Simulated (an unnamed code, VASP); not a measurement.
# Cross-check of YHg2 between VASP and the unnamed code, part 2 of 2

Aim: how closely do two programs agree when they are given the same cell, functional and k mesh? The cell is taken from a series of runs on this material, whose earlier steps may have relaxed, scaled, displaced or heated it; both programs get it as it stands.

VASP 6.6.1 and the unnamed code.

So far: Set-up; VASP: relaxation of cell and atoms, PBEsol, pair 1; the unnamed code: relaxation of cell and atoms, PBEsol, pair 1; Side by side.

### Step 5. VASP: relaxation of cell and atoms, PBEsol, pair 2

Level of this step: PBEsol; plane waves and PAW (Y_sv, Hg) (VASP).

The relaxed volume is the usual yardstick between codes: in a stiff, nearly cubic crystal its relative difference is about their pressure difference at one cell divided by the bulk modulus.

The input, INCAR:

```
SYSTEM = YHg2
PREC = Accurate
ENCUT = 500
EDIFF = 1E-07
NELM = 120
ISMEAR = 0
SIGMA = 0.1
LREAL = .FALSE.
ALGO = Normal
GGA = PS
NBANDS = 23
LASPH = .TRUE.
LORBIT = 11
LWAVE = .FALSE.
LCHARG = .FALSE.
ISIF = 3
IBRION = 2
NSW = 80
EDIFFG = -0.005
GGA_COMPAT = .FALSE.
NELMIN = 4
```

The input, POSCAR:

```
YHg2
1.0
    4.7710000000      0.0000000000      0.0000000000
   -2.3855000000      4.1318070000      0.0000000000
    0.0000000000      0.0000000000      3.5360000000
Y Hg
1 2
Direct
    0.0000000000      0.0000000000      0.0000000000
    0.3333333333      0.6666666667      0.5000000000
    0.6666666667      0.3333333333      0.5000000000
```

The input, KPOINTS:

```
Automatic mesh
0
Gamma
9 9 8
0 0 0
```

The projector-augmented-wave data sets are Y_sv and Hg (PBE family, release 64).

Run with:

```
$ mpirun -np 1 vasp_std
```

Numbers of over 12 decimals in the logs are rounded to 6 here.

Log:

```text
[banner, memory and clock lines left out]
running    1 mpi-ranks, on    1 nodes
[...]
[... a notice as in an earlier step ...]

 LDA part: xc-table for (Slater+PW92), standard interpolation
 POSCAR, INCAR and KPOINTS ok, starting setup
[...]
entering main loop
       N       E                     dE             d eps       ncg     rms          rms(c)
DAV:   1     0.239392457235E+03    0.23939E+03   -0.17526E+04  2760   0.145E+03
DAV:   2    -0.148971522021E+01   -0.24088E+03   -0.23192E+03  2956   0.370E+02
DAV:   3    -0.101039618824E+02   -0.86142E+01   -0.85446E+01  3962   0.660E+01
DAV:   4    -0.102520954271E+02   -0.14813E+00   -0.14798E+00  3355   0.701E+00
[...]
DAV:  12    -0.954830190238E+01   -0.17812E-05   -0.17736E-06  3177   0.115E-02    0.243E-03
DAV:  13    -0.954830205639E+01   -0.15401E-06   -0.50430E-08  1954   0.163E-03    0.101E-03
DAV:  14    -0.954830202012E+01    0.36267E-07   -0.14759E-08  1478   0.934E-04
   1 F= -.95483020E+01 E0= -.95435618E+01  d E =-.954830E+01
[... from here on, the cycles between the ionic steps are left out ...]
   2 F= -.95633511E+01 E0= -.95582338E+01  d E =-.150491E-01
   3 F= -.95634394E+01 E0= -.95583634E+01  d E =-.151374E-01
   4 F= -.95738501E+01 E0= -.95688863E+01  d E =-.104107E-01
   5 F= -.95747162E+01 E0= -.95698929E+01  d E =-.112768E-01
   6 F= -.95747206E+01 E0= -.95699185E+01  d E =-.112812E-01
[...]
reached required accuracy - stopping structural energy minimisation
```

OUTCAR, selected parts (step 5):

```text
  Total       -0.0136335     -0.0136335      0.0004452      0.0000000      0.0000000      0.0000000
  in kB       -0.3152628     -0.3152628      0.0102943      0.0000000      0.0000000      0.0000000
  external PRESSURE =      -0.2067438 kB  Pullay stress =       0.0000000 kB

 POSITION                                       TOTAL-FORCE (eV/Angst)
 -----------------------------------------------------------------------------------
     -2.42587      4.20173      3.39875         0.000000      0.000000     -0.000000
     -0.00000      2.80115      1.69937         0.000000      0.000000      0.000000
      2.42587      1.40058      1.69937        -0.000000     -0.000000     -0.000000
 -----------------------------------------------------------------------------------
    total drift:                                0.000000      0.000000     -0.000000

  FREE ENERGIE OF THE ION-ELECTRON SYSTEM (eV)
  ---------------------------------------------------
  free  energy   TOTEN  =        -9.5747205947 eV

  energy  without entropy=       -9.5651164908  energy(sigma->0) =       -9.56991854

[... 1 part as in an earlier step ...]

[... 3 further parts left out ...]
[key lines of the parts left out:]
E-fermi :   4.0067
```

### Step 6. The unnamed code: relaxation of cell and atoms, PBEsol, pair 2

The same cell, functional, mesh and smearing now go to the unnamed code, which takes its cutoff from its data sets.

The cell is taken from a series of runs on this material, whose earlier steps may have relaxed, scaled, displaced or heated it; both programs get it as it stands.

The input, input.yaml:

```yaml
crystal:
  lattice:
    - [4.771, 0.0, 0.0]
    - [-2.3855, 4.1318072015, 0.0]
    - [0.0, 0.0, 3.536]
  atoms:
    - { symbol: "Y", position: [0.0, 0.0, 0.0] }
    - { symbol: Hg, position: [0.3333333333, 0.6666666667, 0.5] }
    - { symbol: Hg, position: [0.6666666667, 0.3333333333, 0.5] }
kpoints:
  mp_grid: { grid: [9, 9, 8] }
hamiltonian:
  xc: pbesol
scf:
  occupations: { method: gaussian, width: 0.1 }
output:
  forces: true
  stress: true
  eigenvalues: true
  write_density: true
  write_potential: true
  elf: true
  volumetric_format: npy
relax:
  adjacent_minimum: "off"
  f_tol: 0.005
  max_steps: 80
  cell: { stress_tol: 0.05 }
```

Run with:

```
$ dft run input.yaml --threads 4 --pin off --max-ram 8192MiB --backend cpu --events-out ev --progress --plain --runs-dir out
```

Log:

```text
[...]
Crystal: 3 atoms, lattice volume = 69.705 Å³
Basis set: ecut = 420 eV, 1325 PW (Γ), exchange–correlation on 64×64×48 points (8 copies of the dense FFT grid, shifted against one another)
Bands: 31, of which v1, the nominal top of the filled ones, is band 26 counted from 1 (25 counted from 0)
Symmetry: 24 space group operations
[...]
k-points: 60 of 648
[...]
--- Relaxed structure (4 steps of the walk, 4 accepted, 1 SCFs on fresh bases) ---
[...]
cell:  # Å, volume = 69.0573 Å³
    - [4.838433, 0, 0.0]
    - [-2.419216, 4.190206, 0.0]
    - [0.0, 0.0, 3.406195]
  atoms:
    - { symbol: Y, position: [0, 0, 0.0] }
    - { symbol: Hg, position: [0.333333, 0.666667, 0.500000] }
    - { symbol: Hg, position: [0.666667, 0.333333, 0.500000] }
[key lines of the parts left out:]
SCF converged after 5 iterations
Free energy (F): -31132.746654 eV
Fermi energy:    15.289015 eV
P = ⅓ Tr σ = -0.0011 GPa (-0.011 kbar)
```

The job ended after 7 s (4 threads of Arm Neoverse V2, shared host; peak memory 0.45 GiB).

### Step 7. Comparison

What differs besides the data sets and the points named for the pairs above, as far as they apply: the data sets hold 51 valence electrons in the unnamed code (on its default PAW (the set named soft_2) files) and 35 in VASP. Total energies have different zeros and are not compared.

The two programs side by side:

```csv
quantity,unnamed code,VASP,difference
volume (Å³),69.06,69.29,-0.33 %
"edge a after relaxation, in the typed setting (Å)",4.838,4.852,-0.27 %
"edge c after relaxation, in the typed setting (Å)",3.406,3.399,+0.22 %
```

### Step 8. Outcome

```yaml
difference_in_volume_relaxation_of_cell_and_atoms_pbesol_pair_1: -0.34 %
difference_in_volume_relaxation_of_cell_and_atoms_pbesol_pair_2: -0.33 %
```

In words: The difference in volume is -0.34 % (relaxation of cell and atoms, PBEsol, pair 1), within the 1.2 % picked in this series as the mark of a large difference, as far as the stopping tolerances let one tell. The data sets hold unlike numbers of valence electrons (51 in the unnamed code and 35 in VASP), so part of the differences may come from the potentials. How closely two codes agree says nothing of how well the functional describes the real material.

[Lines on the potential files, build, host, timing and source positions are cut from VASP's logs without a mark.]

[Logs are printed without paths, hosts, clocks, repeated set-up lines and the standing remarks that a program may print on its own settings, such as how far it seeks lower states.]

[Hosts, paths, dates, database ids (printed as entryN), source tags and the programs' standing remarks are cut or masked in the printed files.]

[VASP runs that did not converge can be left out without a line of their own.]
